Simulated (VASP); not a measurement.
# AgSbSeS (P4/mmm) in VASP: further runs

AgSbSeS is run at these levels: PBEsol; tasks: single point.

Everything below comes from runs of VASP 6.6.1. Logs are shortened: lines on timing, memory, paths and dates and some standing lists are left out, and cuts for length are marked.

## 1. The cell of the first run

Symmetry: P4/mmm, No. 123, tetragonal system. The conventional cell has a = 3.807 Å, b = 3.807 Å, c = 5.655 Å, α = 90.00°, β = 90.00°, γ = 90.00°. Ag (site symmetry 4/mmm) has 4 Se at 2.69 Å and 2 S at 2.83 Å within 3.5 Å. Within 3.5 Å of Sb (site symmetry 4/mmm) lie 4 S at 2.69 Å and 2 Se at 2.83 Å. Se (site symmetry 4/mmm) has 4 Ag at 2.69 Å and 2 Sb at 2.83 Å within 3.5 Å. Within 3.5 Å of S (site symmetry 4/mmm) lie 4 Sb at 2.69 Å and 2 Ag at 2.83 Å.

## 2. Single point, PBEsol (strained)

Input file INCAR:

```
SYSTEM = AgSbSeS
ALGO = Normal
EDIFF = 1E-6
ENCUT = 520
GGA = PS
ISIF = 2
ISMEAR = 0
LASPH = .True.
LCHARG = .False.
LREAL = .False.
LWAVE = .False.
NBANDS = 22
NELM = 80
PREC = Accurate
SIGMA = 0.1
```

Input file KPOINTS:

```
k-points
0
Gamma
  10 10 8
  0 0 0
```

Input file POSCAR:

```
AgSbSeS
1.0
    3.8072910524      0.0000000000      0.0000000000
    0.0000000000      3.8072910524      0.0000000000
    0.0000000000      0.0000000000      5.6549941414
Ag Sb Se S
1 1 1 1
Direct
    0.0000000000      0.0000000000      0.0000000000
    0.5000000000      0.5000000000      0.5000000000
    0.5000000000      0.5000000000      0.0000000000
    0.0000000000      0.0000000000      0.5000000000
```

Potentials or basis: VASP PAW PBE potentials, release 64 (Ag, Sb, Se, S).

Command:

```
> cat potpaw_PBE.64/Ag/POTCAR potpaw_PBE.64/Sb/POTCAR potpaw_PBE.64/Se/POTCAR potpaw_PBE.64/S/POTCAR > POTCAR
> mpirun -np 1 vasp_std > vasp.out
```

OUTCAR:

```text
SYSTEM = AgSbSeS
   EDIFF = 1E-6
   ENCUT = 520
   GGA = PS
   ISIF = 2
   ISMEAR = 0
   LASPH = .True.
   LREAL = .False.
   NELM = 80
   PREC = Accurate

 ion  position               nearest neighbor table
   1  0.000  0.000  0.000-   3 2.69   3 2.69   3 2.69   3 2.69   4 2.83   4 2.83
   2  0.500  0.500  0.500-   4 2.69   4 2.69   4 2.69   4 2.69   3 2.83   3 2.83
   3  0.500  0.500  0.000-   1 2.69   1 2.69   1 2.69   1 2.69   2 2.83   2 2.83
   4  0.000  0.000  0.500-   2 2.69   2 2.69   2 2.69   2 2.69   1 2.83   1 2.83

  LATTYP: Found a simple tetragonal cell.
 ALAT       =     3.8072910524
 C/A-ratio  =     1.4853064984

  Lattice vectors:

 A1 = (   3.8072910524,   0.0000000000,   0.0000000000)
 A2 = (   0.0000000000,   3.8072910524,   0.0000000000)
 A3 = (   0.0000000000,   0.0000000000,   5.6549941414)

Analysis of symmetry for initial positions (statically):
=====================================================================
 Subroutine PRICEL returns:
 Original cell was already a primitive cell.

 Routine SETGRP: Setting up the symmetry group for a
 simple tetragonal supercell.

 Subroutine GETGRP returns: Found 16 space group operations
 (whereof 16 operations were pure point group operations)
 out of a pool of 16 trial point group operations.

The static configuration has the point symmetry D_4h.

Analysis of symmetry for dynamics (positions and initial velocities):
=====================================================================
 Subroutine PRICEL returns:
 Original cell was already a primitive cell.

 Routine SETGRP: Setting up the symmetry group for a
 simple tetragonal supercell.

 Subroutine GETGRP returns: Found 16 space group operations
 (whereof 16 operations were pure point group operations)
 out of a pool of 16 trial point group operations.

The dynamic configuration has the point symmetry D_4h.

 Subroutine INISYM returns: Found 16 space group operations
 (whereof 16 operations are pure point group operations),
 and found     1 'primitive' translations

----------------------------------------------------------------------------------------

                                     Primitive cell

  volume of cell :      81.9718

  direct lattice vectors                    reciprocal lattice vectors
     3.807291052  0.000000000  0.000000000     0.262653941  0.000000000  0.000000000
     0.000000000  3.807291052  0.000000000     0.000000000  0.262653941  0.000000000
     0.000000000  0.000000000  5.654994141     0.000000000  0.000000000  0.176834843

  length of vectors
     3.807291052  3.807291052  5.654994141     0.262653941  0.262653941  0.176834843

  position of ions in fractional coordinates (direct lattice)
     0.000000000  0.000000000  0.000000000
     0.500000000  0.500000000  0.500000000
     0.500000000  0.500000000  0.000000000
     0.000000000  0.000000000  0.500000000

  ion indices of the primitive-cell ions
   primitive index   ion index
                 1           1
                 2           2
                 3           3
                 4           4

----------------------------------------------------------------------------------------

 KPOINTS: k-points

Automatic generation of k-mesh.
 Grid dimensions read from file:
 generate k-points for:   10   10    8

 Generating k-lattice:

  Cartesian coordinates                     Fractional coordinates (reciprocal lattice)
     0.026265394  0.000000000  0.000000000     0.100000000  0.000000000  0.000000000
     0.000000000  0.026265394  0.000000000     0.000000000  0.100000000  0.000000000
     0.000000000  0.000000000  0.022104355     0.000000000  0.000000000  0.125000000

  Length of vectors
     0.026265394  0.026265394  0.022104355

  Shift w.r.t. Gamma in fractional coordinates (k-lattice)
     0.000000000  0.000000000  0.000000000

 Subroutine IBZKPT returns following result:
 ===========================================

 Found    105 irreducible k-points:

 Following reciprocal coordinates:
            Coordinates               Weight
  0.000000  0.000000  0.000000      1.000000
  0.100000  0.000000  0.000000      4.000000
  0.200000  0.000000  0.000000      4.000000
  0.300000  0.000000  0.000000      4.000000
  0.400000  0.000000  0.000000      4.000000
  0.500000  0.000000  0.000000      2.000000
[... 16 lines left out ...]
  0.100000  0.000000  0.125000      8.000000
  0.200000  0.000000  0.125000      8.000000
 [... further k-points ...]
   k-points           NKPTS =    105   k-points in BZ     NKDIM =    105   number of bands    NBANDS=     22
   number of dos      NEDOS =    301   number of ions     NIONS =      4
   total plane-waves  NPLWV =  32928
   dimension x,y,z NGX =    28 NGY =   28 NGZ =   42
   dimension x,y,z NGXF=    56 NGYF=   56 NGZF=   84
   ions per type =               1   1   1   1
   NGX,Y,Z   is equivalent  to a cutoff of  12.23, 12.23, 12.35 a.u.
   NGXF,Y,Z  is equivalent  to a cutoff of  24.45, 24.45, 24.69 a.u.
 SYSTEM =  AgSbSeS
   PREC   = accura    normal or accurate (medium, high low for compatibility)
   ISTART =      0    job   : 0-new  1-cont  2-samecut
   ICHARG =      2    charge: 1-file 2-atom 10-const
   ISPIN  =      1    spin polarized calculation?
   LNONCOLLINEAR =      F non collinear calculations
   LSORBIT =      F    spin-orbit coupling
   LASPH  =      T    aspherical Exc in radial PAW
   ENCUT  =  520.0 eV  38.22 Ry    6.18 a.u.   7.08  7.08 10.51*2*pi/ulx,y,z
   NELM   =     80;   NELMIN=  2; NELMDL= -5     # of ELM steps
   EDIFF  = 0.1E-05   stopping-criterion for ELM
   LREAL  =      F    real-space projection
   EDIFFG = 0.1E-04   stopping-criterion for IOM
   NSW    =      0    number of steps for IOM
   IBRION =     -1    ionic relax: 0-MD 1-quasi-New 2-CG
   NFREE  =      0    steps in history (QN), initial steepest desc. (CG)
   ISIF   =      2    stress and relaxation
   ISYM   =      2    0-nonsym 1-usesym 2-fastsym
   POTIM  = 0.5000    time-step for ionic-motion
   TEBEG  =    0.0;   TEEND  =   0.0 temperature during run
   PSTRESS=    0.0 pullay stress
   NELECT =      28.0000    total number of electrons
   NUPDOWN=      -1.0000    fix difference up-down
   EMIN   =  10.00;   EMAX   =-10.00  energy-range for DOS
   EFERMI =   0.00;   METHOD = LEGACY
   ISMEAR =     0;   SIGMA  =   0.10  broadening in eV -4-tet -1-fermi 0-gaus
   EFERMI_NEDOS =   21; number of points for ismear=-14 and -15
   IALGO  =     38    algorithm
   IMIX   =      4    mixing-type and parameters
     AMIX     =   0.40;   BMIX     =  1.00
     AMIX_MAG =   1.60;   BMIX_MAG =  1.00
  volume/ion in A,a.u.               =      20.49       138.29
  Fermi-wavevector in a.u.,A,eV,Ry     =   1.144387  2.162577 17.818469  1.309621
  Thomas-Fermi vector in A             =   2.281079
   LORBIT       =      0    0 simple, 1 ext, 2 COOP (PROOUT), +10 PAW based schemes
   GGA     = PS    functional components
   LHFCALC =     F    Hartree Fock is set to
   AEXX    =    0.0000 exact exchange contribution
   IVDW    =     0    specifies the selected vdW correction
   LEPSILON=     F    determine dielectric tensor
   LRPA    =     F    only Hartree local field effects (RPA)
 non-spin polarized calculation
 Gauss-broadening in eV      SIGMA  =   0.10
  energy-cutoff  :      520.00
  volume of cell :       81.97
 maximum number of plane-waves:      2236
   NGX = 15   NGY = 15   NGZ = 21

 number of electron      27.9999991 magnetization

 Free energy of the ion-electron system (eV)
  ---------------------------------------------------
  ext. energy  EPLUGINS =         0.00000000
  ---------------------------------------------------
  free energy    TOTEN  =       -16.59656619 eV

  energy without entropy =      -16.59305217  energy(sigma->0) =      -16.59480918

 E-fermi :   7.3057     XC(G=0): -10.7815

 val. band max:        7.2609915695   @ k =   0.4000   0.3000   0.5000
 cond. band min:       7.3290522015   @ k =   0.3000   0.1000   0.5000
 fundamental gap:      0.0680606319
 Fermi energy:         7.3056634941

 k-point     1 :       0.0000    0.0000    0.0000
  band No.  band energies     occupation
      1      -8.0341      2.00000
      2      -6.0104      2.00000
      3       0.3526      2.00000
      4       0.6641      2.00000
      5       2.5578      2.00000
      6       2.5578      2.00000
[... 14 lines left out ...]
     21      14.2546      0.00000
     22      15.5163      0.00000

 k-point     2 :       0.1000    0.0000    0.0000
  band No.  band energies     occupation
      1      -7.9548      2.00000
      2      -5.9831      2.00000
      3      -0.1615      2.00000
      4       0.7214      2.00000
      5       2.5844      2.00000
      6       2.6634      2.00000
[... 14 lines left out ...]
     21      14.3198      0.00000
     22      15.5382      0.00000

 k-point     3 :       0.2000    0.0000    0.0000
  band No.  band energies     occupation
      1      -7.7223      2.00000
      2      -5.9241      2.00000
      3      -1.1025      2.00000
      4       0.8815      2.00000
      5       2.4248      2.00000
      6       2.4507      2.00000
[... 14 lines left out ...]
     21      14.5158      0.00000
     22      15.4572      0.00000
[... 476 lines left out ...]
 k-point    23 :       0.1000    0.0000    0.1250
  band No.  band energies     occupation
      1      -7.9155      2.00000
      2      -6.0490      2.00000
      3      -0.4028      2.00000
      4       1.0831      2.00000
      5       2.5667      2.00000
      6       2.6749      2.00000
[... 14 lines left out ...]
     21      14.4793      0.00000
     22      15.2621      0.00000

 k-point    24 :       0.2000    0.0000    0.1250
  band No.  band energies     occupation
      1      -7.6837      2.00000
      2      -5.9781      2.00000
      3      -1.2614      2.00000
      4       1.1578      2.00000
      5       2.4365      2.00000
      6       2.4609      2.00000
[... 14 lines left out ...]
     21      14.6507      0.00000
     22      14.8961      0.00000

 [... further k-points ...]

------------------------ aborting loop because EDIFF is reached ----------------------------------------

  FORCE on cell =-STRESS in cart. coord.  units (eV):
  Direction    XX          YY          ZZ          XY          YZ          ZX
  --------------------------------------------------------------------------------------
  -------------------------------------------------------------------------------------
  Total        2.4852126      2.4852126      0.9947879      0.0000000      0.0000000      0.0000000
  in kB       48.5746646     48.5746646     19.4436041      0.0000000      0.0000000      0.0000000
  external PRESSURE =      38.8643111 kB  Pullay stress =       0.0000000 kB

 VOLUME and BASIS-vectors are now :
 -----------------------------------------------------------------------------
  energy-cutoff  :      520.00
  volume of cell :       81.97
      direct lattice vectors                 reciprocal lattice vectors
     3.807291052  0.000000000  0.000000000     0.262653941  0.000000000  0.000000000
     0.000000000  3.807291052  0.000000000     0.000000000  0.262653941  0.000000000
     0.000000000  0.000000000  5.654994141     0.000000000  0.000000000  0.176834843

 POSITION                                       TOTAL-FORCE (eV/Angst)
 -----------------------------------------------------------------------------------
      0.00000      0.00000      0.00000         0.000000      0.000000      0.000000
      1.90365      1.90365      2.82750         0.000000      0.000000      0.000000
      1.90365      1.90365      0.00000         0.000000      0.000000      0.000000
      0.00000      0.00000      2.82750         0.000000      0.000000      0.000000
 -----------------------------------------------------------------------------------
    total drift:                               -0.000000      0.000000     -0.000000

  FREE ENERGIE OF THE ION-ELECTRON SYSTEM (eV)
  ---------------------------------------------------
  free  energy   TOTEN  =       -16.5965661895 eV

  energy  without entropy=      -16.5930521672  energy(sigma->0) =      -16.59480918
```

Run time: 82 s. Hardware: 1 thread of Intel Xeon Platinum 8488C (Sapphire Rapids), shared host; peak memory 0.34 GiB.

Results:

```yaml
Free_energy: -16.5966 eV
Pressure: 3.9 GPa
Band_gap_on_the_k_mesh: zero (bands 14 and 15 overlap by 0.75 eV)
```

Stress tensor (GPa, compression positive):
```
4.86 0.00 0.00
0.00 4.86 0.00
0.00 0.00 1.94
```

Caveat: the cell differs from its parent crystal (strained); the cell stands under pressure; the PAW data sets were made with another functional, which shifts forces and pressure a little; spin-orbit coupling is left out, which moves the levels of the heavy elements.

## 3. Single point, PBEsol (strained)

Input file INCAR:

```
  PREC = Accurate
  ENCUT = 520
  EDIFF = 1E-7
  ISMEAR = 0
  SIGMA = 0.1
  LREAL = False
  LASPH = True
  NELM = 100
  ALGO = Normal
  ISIF = 2
  LWAVE = False
  LCHARG = False
  GGA = PS
  NBANDS = 22
```

Input file KPOINTS:

```
Automatic mesh
0
Gamma
  10 10 8
```

Input file POSCAR:

```
AgSbSeS
1.0
    3.8822073760      0.0000000000      0.0000000000
    0.0000000000      3.8822073760      0.0000000000
    0.0000000000      0.0000000000      5.5043754640
Ag Sb Se S
1 1 1 1
Direct
    0.0000000000      0.0000000000      0.0000000000
    0.5000000000      0.5000000000      0.5000000000
    0.5000000000      0.5000000000      0.0000000000
    0.0000000000      0.0000000000      0.5000000000
```

Potentials or basis: VASP PAW PBE potentials, release 64 (Ag, Sb, Se, S).

Command:

```
> cat potpaw_PBE.64/Ag/POTCAR potpaw_PBE.64/Sb/POTCAR potpaw_PBE.64/Se/POTCAR potpaw_PBE.64/S/POTCAR > POTCAR
> mpirun -np 1 vasp_std > vasp.out
```

Wall time 1.8 min (1 thread of Intel Xeon Platinum 8488C (Sapphire Rapids), shared host); peak memory 0.35 GiB.

Results (log left out):

* Free energy: -16.6187 eV
* Pressure: 2.4 GPa
* Band gap on the k mesh: zero (bands 14 and 15 overlap by 0.60 eV)

Stress tensor (GPa, compression positive):
```
1.60 0.00 0.00
0.00 1.60 0.00
0.00 0.00 4.08
```

Levels at points of the mesh, in eV from the Fermi level:
```csv
k point,band 11,band 12,band 13,band 14,band 15,band 16,band 17,band 18
"(0.00, 0.00, 0.00)",-3.64,-2.26,-1.71,-1.71,0.98,2.96,4.33,4.33
"(0.50, 0.00, 0.00)",-3.01,-2.83,-1.05,-0.62,-0.34,1.38,4.58,4.81
"(0.50, 0.50, 0.00)",-3.44,-3.44,-3.30,-3.30,0.73,3.80,3.80,5.40
"(0.00, 0.00, 0.50)",-2.21,-2.08,-2.08,-1.51,0.41,3.00,3.79,3.88
"(0.50, 0.00, 0.50)",-2.50,-0.85,-0.37,-0.31,0.09,0.55,0.83,3.80
"(0.50, 0.50, 0.50)",-3.57,-3.40,-2.44,-0.83,0.58,3.53,4.70,4.70
```

Caveat: the cell differs from its parent crystal (strained); the PAW data sets were made with another functional, which shifts forces and pressure a little; spin-orbit coupling is left out, which moves the levels of the heavy elements.

## 4. Single point, PBEsol (strained)

Input file INCAR:

```
PREC     = Accurate       # precision mode
ENCUT    = 520            # plane-wave cutoff, eV
EDIFF    = 1E-6           # SCF threshold, eV
ISMEAR   = 0              # smearing method
SIGMA    = 0.1            # smearing width, eV
LREAL    = F              # projectors in reciprocal space
LASPH    = T              # aspherical terms in the spheres
NELM     = 100            # most SCF steps
ALGO     = Normal         # electronic algorithm
ISIF     = 2              # what is computed and relaxed
LWAVE    = F              # write WAVECAR
LCHARG   = F              # write CHGCAR
GGA      = PS             # functional
NBANDS   = 22             # bands
```

KPOINTS is that of step 3.

Input file POSCAR:

```
AgSbSeS
1.0
    3.8482479449      0.0000000000      0.0000000000
    0.0000000000      3.8482479449      0.0000000000
    0.0000000000      0.0000000000      5.7148946979
Ag Sb Se S
1 1 1 1
Direct
    0.0000000000      0.0000000000      0.0000000000
    0.5000000000      0.5000000000      0.5000000000
    0.5000000000      0.5000000000      0.0000000000
    0.0000000000      0.0000000000      0.5000000000
```

Command:

```
> cat potpaw_PBE.64/Ag/POTCAR potpaw_PBE.64/Sb/POTCAR potpaw_PBE.64/Se/POTCAR potpaw_PBE.64/S/POTCAR > POTCAR
> mpirun -np 1 vasp_std > vasp.out
```

Run time: 1.8 min. Hardware: 1 thread of Intel Xeon Platinum 8488C (Sapphire Rapids), shared host; peak memory 0.36 GiB.

Results (log left out):

* Free energy: -16.6370 eV
* Pressure: 1.0 GPa
* Band gap on the k mesh: zero (bands 14 and 15 overlap by 0.69 eV)

Stress tensor (GPa, compression positive):
```
 1.69  0.00  0.00
 0.00  1.69  0.00
 0.00  0.00 -0.42
```

Levels at points of the mesh, in eV from the Fermi level:
```
           k point  band 12  band 13  band 14  band 15  band 16  band 17
(0.00, 0.00, 0.00)    -1.98    -1.65    -1.65     1.07     3.01     4.52
(0.50, 0.00, 0.00)    -2.79    -0.85    -0.41    -0.30     1.39     4.08
(0.50, 0.50, 0.00)    -3.50    -3.21    -3.11     0.74     3.78     3.78
(0.00, 0.00, 0.50)    -1.92    -1.92    -1.84     0.44     3.03     3.44
(0.50, 0.00, 0.50)    -0.70    -0.66    -0.19    -0.18     0.65     0.80
(0.50, 0.50, 0.50)    -3.30    -2.39    -1.06     0.35     3.08     4.98
```

Caveat: the cell differs from its parent crystal (strained); the PAW data sets were made with another functional, which shifts forces and pressure a little; spin-orbit coupling is left out, which moves the levels of the heavy elements.

(Part 1 of 2 ends here.)
